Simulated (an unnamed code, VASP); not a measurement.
**B2O3 (glassy B2O3) in two plane-wave programs**

One calculation is typed for both programs; each brings its own data sets. How far apart do they land? Of the first pair: The structure shown is the start of the unnamed-code relaxation below; VASP solves that cell, so the two are compared at the walk's first step.

Main program and level: unnamed code; plane waves, with VASP 6.6.1 beside it; r2SCAN.

### Step 1. Set-up

The cell holds 130 atoms: 52 B and 78 O. Cell: a = 12.215 Å, b = 10.714 Å, c = 10.970 Å, α = 91.0°, β = 91.2°, γ = 87.1°. As first built, before any earlier steps moved the atoms or strained the cell (in the runner's words): 130 atoms (52 B, 78 O) placed at random at 1.93 g/cm^3, melted at 3000 K for 20 ps at fixed volume with the Buckingham and Coulomb pair potential of Guillot and Sator (Geochim. Cosmochim. Acta 71, 1249 (2007)) with the boron terms of Wang et al. (J. Non-Cryst. Solids 498, 294 (2018)). Quenched from 3000 K to 300 K at 20 K/ps and fixed volume, held 10 ps at zero pressure.

### Step 2. The unnamed code: relaxation, r2SCAN

The unnamed code runs on its default PAW (the set named soft_2) files.

The two programs are compared at the cell with which this relaxation starts, whose forces are those of its first step.

Contents of input.yaml:

```yaml
crystal:
  lattice:
    - [12.21122, 0.29168, -0.11531]
    - [0.2946, 10.70931, -0.09739]
    - [-0.11646, -0.09739, 10.96883]
  atoms:
    - { symbol: B, position: [0.52067, 0.69306, 0.9896] }
    - { symbol: B, position: [0.41151, 0.2573, 0.62322] }
    - { symbol: B, position: [0.27987, 0.52873, 0.5538] }
    - { symbol: B, position: [0.76344, 0.24254, 0.87031] }
    - { symbol: B, position: [0.12737, 0.19309, 0.23931] }
    - { symbol: B, position: [0.87703, 0.72517, 0.95198] }
    - { symbol: B, position: [0.88281, 0.66866, 0.40884] }
    - { symbol: B, position: [0.73599, 0.31091, 0.36025] }
    - { symbol: B, position: [0.52837, 0.9492, 0.85641] }
    - { symbol: B, position: [0.308, 0.7437, 0.61649] }
    - { symbol: B, position: [0.84207, 0.45575, 0.83249] }
    - { symbol: B, position: [0.39408, 0.38503, 0.24861] }
    - { symbol: B, position: [0.03238, 0.41625, 0.19993] }
    - { symbol: B, position: [0.69695, 0.43638, 0.15891] }
    - { symbol: B, position: [0.82056, 0.0812, 0.34428] }
    - { symbol: B, position: [0.5785, 0.07262, 0.2355] }
    - { symbol: B, position: [0.02359, 0.35137, 0.90376] }
    - { symbol: B, position: [0.39423, 0.05711, 0.99259] }
    - { symbol: B, position: [0.07384, 0.96421, 0.75835] }
    - { symbol: B, position: [0.18289, 0.81916, 0.32634] }
    - { symbol: B, position: [0.01152, 0.11329, 0.93526] }
    - { symbol: B, position: [0.8893, 0.91325, 0.20279] }
    - { symbol: B, position: [0.57028, 0.83856, 0.16508] }
    - { symbol: B, position: [0.20919, 0.32991, 0.62475] }
    - { symbol: B, position: [0.4942, 0.11633, 0.446] }
    - { symbol: B, position: [0.69597, 0.10635, 0.04757] }
    - { symbol: B, position: [0.1332, 0.03024, 0.39947] }
    - { symbol: B, position: [0.05114, 0.94399, 0.07603] }
    - { symbol: B, position: [0.38206, 0.75959, 0.34804] }
    - { symbol: B, position: [0.26398, 0.66334, 0.97425] }
[... 94 atom lines left out ...]
    - { symbol: O, position: [0.10695, 0.28323, 0.63996] }
    - { symbol: O, position: [0.80182, 0.57016, 0.78843] }
    - { symbol: O, position: [0.97578, 0.87491, 0.13077] }
    - { symbol: O, position: [0.98364, 0.23672, 0.92085] }
    - { symbol: O, position: [0.16917, 0.01038, 0.71937] }
    - { symbol: O, position: [0.78304, 0.8908, 0.61521] }
kpoints:
  mp_grid: { grid: [1, 1, 1] }
hamiltonian:
  xc: r2scan
scf:
  occupations: { method: fixed }
output:
  forces: true
  eigenvalues: true
  stress: true
relax:
  f_tol: 0.05
  max_steps: 70
```

Command:

```bash
$ dft run input.yaml --threads 4 --pin off --max-ram 8192MiB --backend cpu --events-out ev --progress --plain --runs-dir out
```

Numbers of over 12 decimals in the logs are rounded to 6 here.

Output:

```text
Warning: output.stress: scf.convergence.dr2_threshold = 1e-7 eV (the SCF's general default) is looser than the 1.08e-8 eV advised for a printed stress (1e-10 eV for each atom of the cell: 130, of which 108 are counted). What an SCF threshold leaves in a stress goes as its square root, and in the free energy as the threshold itself, and one threshold admits the most on a small cell: [figures from the program's tests c [...]
Engine: dft, x86_64-unknown-linux-gnu
Pseudopotentials: kind: paw
Pseudopotential: B, paw, valence charge 3, recommended cutoff 500 eV (meta_gga), B.paw
Pseudopotential: O, paw, valence charge 6, recommended cutoff 500 eV (meta_gga), O.paw
Functional definition: r2SCAN
  parameter k0 = 0.174
  parameter k1 = 0.065
  parameter a1 = 4.9479
  exchange = r2scan_x(k0 = k0, k1 = k1, a1 = a1)
  correlation = r2scan_c
Crystal: 130 atoms, lattice volume = 1433.239 Å³
Basis set: ecut = 500 eV, 36377 PW (Γ), exchange–correlation on 360×320×324 points (64 copies of the dense FFT grid, shifted against one another)
Bands: 442, of which v1, the nominal top of the filled ones, is band 312 counted from 1 (311 counted from 0)
Symmetry: 1 space group operations
Space group: P1 (ITA 1), of the structure as read, at distance tolerance 1.1e-4 Å
k-points: 1
Non-local potential: B, projectors of the file, l = 0: 2, l = 1: 2, l = 2: 1
Non-local potential: O, projectors of the file, l = 0: 2, l = 1: 2, l = 2: 1
PAW form: soft (Blöchl's): semilocal exchange-correlation on the pseudo side does not see the compensation charge
PAW frozen core: B, regenerated for the run's functional (the file was generated under x = pbe(κ = 0.804, μ = 0.219515), c = pbe(β = 0.066725))
PAW frozen core: O, regenerated for the run's functional (the file was generated under x = pbe(κ = 0.804, μ = 0.219515), c = pbe(β = 0.066725))
PAW one-centre angular grid: B, 302 points (default); XC on 160 Gauss nodes
PAW one-centre angular grid: O, 302 points (default); XC on 160 Gauss nodes
Initial density: superposition of atomic densities (neutral atoms: chi_scale 0, normalization atom), corrected by the library's trained network
Initial wavefunctions: pseudopotential atomic-orbital guess
Functional: x = r2scan, c = r2scan; τ floored in thin density (d = 2e-4 eV/Å³)
SCF iter   1: F=—  HF=-52604.654884 eV  |F-HF|=—  |Δ(HF+E_count)|=         —  Δρ=8.77e-3  dr2=9.48e-1  dr2_τ=1.64e1  ethr=1.77e-3  ⟨swp⟩=5.0  Hψ=1549  notcnv=0  defer=125
preconditioner: auto → Resta (q_TF=auto, 2.375 Å⁻¹)  ε∞=2.7  [insulator: Δε(μ)=6.594 eV  Ē_g=18.566 eV  n_scr=318 (ndim 8)  ℏωp=24.5 eV  f_vac=0.172  ε∞_Penn≈2.7]
SCF iter   2: F=—  HF=-52609.065793 eV  |F-HF|=—  |Δ(HF+E_count)|=    4.41e0  Δρ=5.31e-3  dr2=2.49e-1  dr2_τ=2.06e-2  ethr=1.52e-4  ⟨swp⟩=3.0  Hψ=832  notcnv=0  defer=128
SCF iter   3: F=—  HF=-52609.045832 eV  |F-HF|=—  |Δ(HF+E_count)|=   2.00e-2  Δρ=8.45e-4  dr2=8.05e-3  dr2_τ=3.43e-3  ethr=3.99e-5  ⟨swp⟩=3.0  Hψ=538  notcnv=0  defer=128
SCF iter   4: F=—  HF=-52609.047833 eV  |F-HF|=—  |Δ(HF+E_count)|=   2.00e-3  Δρ=2.94e-4  dr2=7.51e-4  dr2_τ=1.25e-4  ethr=1.29e-6  ⟨swp⟩=2.0  Hψ=756  notcnv=0  defer=128
SCF iter   5: F=—  HF=-52609.048028 eV  |F-HF|=—  |Δ(HF+E_count)|=   1.95e-4  Δρ=1.29e-4  dr2=1.92e-4  dr2_τ=2.49e-5  ethr=1.20e-7  ⟨swp⟩=2.0  Hψ=633  notcnv=0  defer=128
SCF iter   6: F=-52609.048091 eV  HF=-52609.048087 eV  |F-HF|=3.74e-6  |Δ(HF+E_count)|=   5.86e-5  Δρ=3.69e-5  dr2=2.10e-5  dr2_τ=1.37e-6  ethr=1.00e-8  ⟨swp⟩=18.0  Hψ=3261  notcnv=0
SCF 1 converged in 6 iterations: F = -52609.048091 eV  dr2 = 2.10e-5
  greatest PAW one-centre occupation: 0.874 electrons in one spin orbital (limit 2), on the O atom at site 98 (counted from 0), in its partial waves of l = 0
relax step   1: F+E_penalty+E_count = -52609.04809065 eV  Δ(F+E_penalty+E_count) = +0.000e0 eV  max|allowed force component| = 3.971e-1 eV/Å  Δτ_max = 0.0000 Å  (6 SCF iters, dr2 threshold 6.25e-5 eV, accepted)
Initial density: handed on by an earlier stage of this run
[...]
- { symbol: B, position: [0.210207, 0.326342, 0.623503] }
    - { symbol: B, position: [0.496010, 0.113130, 0.447442] }
    - { symbol: B, position: [0.693741, 0.101718, 0.047929] }
    - { symbol: B, position: [0.143741, 0.050993, 0.392485] }
    - { symbol: B, position: [0.052777, 0.946081, 0.088475] }
    - { symbol: B, position: [0.387279, 0.763116, 0.342882] }
    - { symbol: B, position: [0.259387, 0.665582, 0.973839] }
    - { symbol: B, position: [0.069447, 0.653795, 0.306237] }
    - { symbol: B, position: [0.652887, 0.436495, 0.530652] }
    - { symbol: B, position: [0.865768, 0.164462, 0.687094] }
    - { symbol: B, position: [0.740840, 0.762674, 0.270472] }
    - { symbol: B, position: [0.968079, 0.572190, 0.606294] }
    - { symbol: B, position: [0.708831, 0.891254, 0.931359] }
    - { symbol: B, position: [0.350848, 0.599791, 0.177609] }
    - { symbol: B, position: [0.544269, 0.460179, 0.011598] }
    - { symbol: B, position: [0.860799, 0.543465, 0.099253] }
    - { symbol: B, position: [0.509039, 0.880461, 0.487611] }
    - { symbol: B, position: [0.424719, 0.367312, 0.827711] }
    - { symbol: B, position: [0.00773864, 0.332630, 0.633396] }
    - { symbol: B, position: [0.226418, 0.434823, 0.901165] }
    - { symbol: B, position: [0.430622, 0.765088, 0.780366] }
    - { symbol: B, position: [0.207038, 0.969419, 0.600955] }
    - { symbol: B, position: [-0.00241606, 0.748367, 0.762228] }
    - { symbol: B, position: [0.690370, 0.810191, 0.613244] }
    - { symbol: B, position: [0.315404, 0.197429, 0.155182] }
    - { symbol: B, position: [0.736383, 0.581462, 0.690820] }
    - { symbol: B, position: [0.238724, 0.886190, 0.986116] }
    - { symbol: B, position: [0.466567, 0.459539, 0.438976] }
    - { symbol: B, position: [0.807469, 0.982376, 0.555229] }
    - { symbol: O, position: [0.932218, 0.465325, 0.162282] }
    - { symbol: O, position: [0.487868, 0.045345, 0.923973] }
    - { symbol: O, position: [0.876211, 0.068936, 0.603606] }
    - { symbol: O, position: [0.467005, 0.778281, 0.430546] }
    - { symbol: O, position: [0.211027, 0.163101, 0.159464] }
    - { symbol: O, position: [0.641449, 0.127097, 0.155872] }
    - { symbol: O, position: [0.010075, 0.635049, 0.702511] }
    - { symbol: O, position: [0.309695, 0.674539, 0.086601] }
    - { symbol: O, position: [0.445314, 0.889814, 0.776419] }
    - { symbol: O, position: [0.772433, 0.000462949, 0.437128] }
    - { symbol: O, position: [0.725612, 0.199411, 0.982433] }
    - { symbol: O, position: [0.522706, 0.805316, 0.051347] }
    - { symbol: O, position: [0.386968, 0.156948, 0.067064] }
    - { symbol: O, position: [0.481183, 0.415248, 0.324080] }
    - { symbol: O, position: [0.805425, 0.840141, 0.213739] }
    - { symbol: O, position: [0.300299, 0.247537, 0.612756] }
    - { symbol: O, position: [0.636421, 0.752061, 0.226277] }
    - { symbol: O, position: [0.987389, 0.447940, 0.585539] }
    - { symbol: O, position: [0.899722, 0.636045, 0.031481] }
    - { symbol: O, position: [0.603037, 0.389271, 0.094344] }
    - { symbol: O, position: [0.306026, 0.853239, 0.322540] }
    - { symbol: O, position: [0.724826, 0.390134, 0.266415] }
    - { symbol: O, position: [0.371263, 0.704503, 0.693539] }
    - { symbol: O, position: [0.078107, 0.324231, 0.202128] }
[...]
- { symbol: O, position: [0.895630, 0.021393, 0.276252] }
    - { symbol: O, position: [0.362445, 0.465990, 0.482925] }
    - { symbol: O, position: [0.110890, 0.278008, 0.646232] }
    - { symbol: O, position: [0.807234, 0.561724, 0.789116] }
    - { symbol: O, position: [0.978601, 0.873944, 0.139916] }
    - { symbol: O, position: [0.991184, 0.232267, 0.923755] }
    - { symbol: O, position: [0.171162, 0.00566046, 0.715014] }
    - { symbol: O, position: [0.783628, 0.878379, 0.617777] }
```

It took 3.4 min on 4 threads of AMD EPYC 9R45 (Zen 5), shared host; peak memory 4 GiB.

Reading the cycles: dr2 is the Hartree energy of the density residual (eV), the measure of convergence; HF is the Harris–Foulkes estimate of the energy, which meets the free energy F at convergence.

### Step 3. VASP: single point, r2SCAN, start cell, pair 1

The same cell, functional and mesh now go to VASP, with its own data sets.

Lines of VASP's logs that name or quote its potential files are left out.

Contents of INCAR:

```
SYSTEM = B2O3
PREC = Accurate
ENCUT = 580
EDIFF = 1E-06
NELM = 120
ISMEAR = 0
SIGMA = 0.01
LREAL = Auto
ALGO = Normal
METAGGA = R2SCAN
LASPH = .TRUE.
NBANDS = 403
LORBIT = 11
LWAVE = .FALSE.
LCHARG = .FALSE.
ISIF = 2
GGA_COMPAT = .FALSE.
EFERMI = MIDGAP
LMIXTAU = .TRUE.
```

Contents of POSCAR:

```
B2O3
1.0
   12.2112200000      0.2916800000     -0.1153100000
    0.2946000000     10.7093100000     -0.0973900000
   -0.1164600000     -0.0973900000     10.9688300000
B O
52 78
Direct
    0.5206664640      0.6930613627      0.9895982795
    0.4115134188      0.2572962496      0.6232214096
    0.2798682533      0.5287271396      0.5538023968
    0.7634374375      0.2425440855      0.8703073472
    0.1273735419      0.1930894200      0.2393138030
    0.8770321211      0.7251728667      0.9519844103
    0.8828131547      0.6686628905      0.4088419880
    0.7359921017      0.3109080602      0.3602523319
    0.5283667231      0.9492013348      0.8564057137
    0.3080038231      0.7436988140      0.6164873326
    0.8420688892      0.4557494302      0.8324939306
    0.3940821755      0.3850263040      0.2486080400
    0.0323765314      0.4162478592      0.1999275872
    0.6969533170      0.4363762902      0.1589106927
    0.8205628375      0.0811992059      0.3442780216
    0.5785034611      0.0726188367      0.2355018341
    0.0235879448      0.3513705936      0.9037554514
    0.3942335777      0.0571071359      0.9925872438
    0.0738387639      0.9642095031      0.7583505908
    0.1828876254      0.8191599253      0.3263398883
    0.0115177310      0.1132869498      0.9352557315
    0.8893029685      0.9132481911      0.2027916165
    0.5702775208      0.8385636911      0.1650792672
    0.2091900817      0.3299117889      0.6247477459
    0.4941988789      0.1163275843      0.4460015531
    0.6959672807      0.1063498304      0.0475720197
    0.1331982656      0.0302403223      0.3994686942
    0.0511377660      0.9439906444      0.0760274291
    0.3820632788      0.7595872896      0.3480436767
    0.2639819436      0.6633371893      0.9742463113
[... 94 atom lines left out ...]
    0.1069499466      0.2832330542      0.6399603664
    0.8018160330      0.5701592137      0.7884327875
    0.9757813129      0.8749135168      0.1307728509
    0.9836368283      0.2367168993      0.9208527274
    0.1691739969      0.0103755062      0.7193673276
    0.7830436937      0.8907966281      0.6152112351
```

Contents of KPOINTS:

```
Automatic mesh
0
Gamma
1 1 1
0 0 0
```

Potentials, in the order of the species: B and O (PBE family, release 64).

Command:

```bash
$ export OMP_NUM_THREADS=3
$ mpirun -np 1 vasp_gam
```

Output:

```text
[banner, memory and clock lines left out]
running    1 mpi-ranks, on    1 nodes
[...]
Offloading initialized ...    1 GPUs detected
[...]
|                                                                             |
|               ----> ADVICE to this user running VASP <----                  |
|                                                                             |
|     You enforced a specific xc type in the INCAR file but a different       |
|     [... a line on the potential file left out ...]
|     I HOPE YOU KNOW WHAT YOU ARE DOING!                                     |
|                                                                             |

 LDA part: xc-table for (None), standard interpolation
 POSCAR, INCAR and KPOINTS ok, starting setup
[...]
entering main loop
       N       E                     dE             d eps       ncg     rms          rms(c)
DAV:   1     0.594357045193E+04    0.59436E+04   -0.41206E+05   814   0.171E+03
DAV:   2    -0.937409744759E+03   -0.68810E+04   -0.66209E+04   993   0.420E+02
DAV:   3    -0.145529916981E+04   -0.51789E+03   -0.51319E+03   932   0.120E+02
DAV:   4    -0.146466789083E+04   -0.93687E+01   -0.93312E+01   940   0.173E+01
[...]
DAV:  17    -0.117045387450E+04    0.15807E-06   -0.11156E-05   892   0.896E-03    0.534E-03
DAV:  18    -0.117045387336E+04    0.11328E-05   -0.21051E-06   652   0.622E-03    0.269E-03
DAV:  19    -0.117045387328E+04    0.81323E-07   -0.24091E-06   580   0.412E-03
   1 F= -.11704539E+04 E0= -.11704539E+04  d E =0.000000E+00
```

OUTCAR, selected parts (step 3):

```text
  FREE ENERGIE OF THE ION-ELECTRON SYSTEM (eV)
  ---------------------------------------------------
  free  energy   TOTEN  =     -1170.4538732821 eV

  energy  without entropy=    -1170.4538732821  energy(sigma->0) =    -1170.45387328
```

The run ends at a pressure of -1.48 GPa, with forces up to 0.39 eV/Å.

(Continued in part 2 of 2.)

[Lines on the potential files, build, host, timing and source positions are cut from VASP's logs without a mark.]

[Logs are printed without paths, hosts, clocks, repeated set-up lines and the standing remarks that a program may print on its own settings, such as how far it seeks lower states.]

[Hosts, paths, dates, database ids (printed as entryN), source tags and the programs' standing remarks are cut or masked in the printed files.]

[VASP runs that did not converge can be left out without a line of their own.]
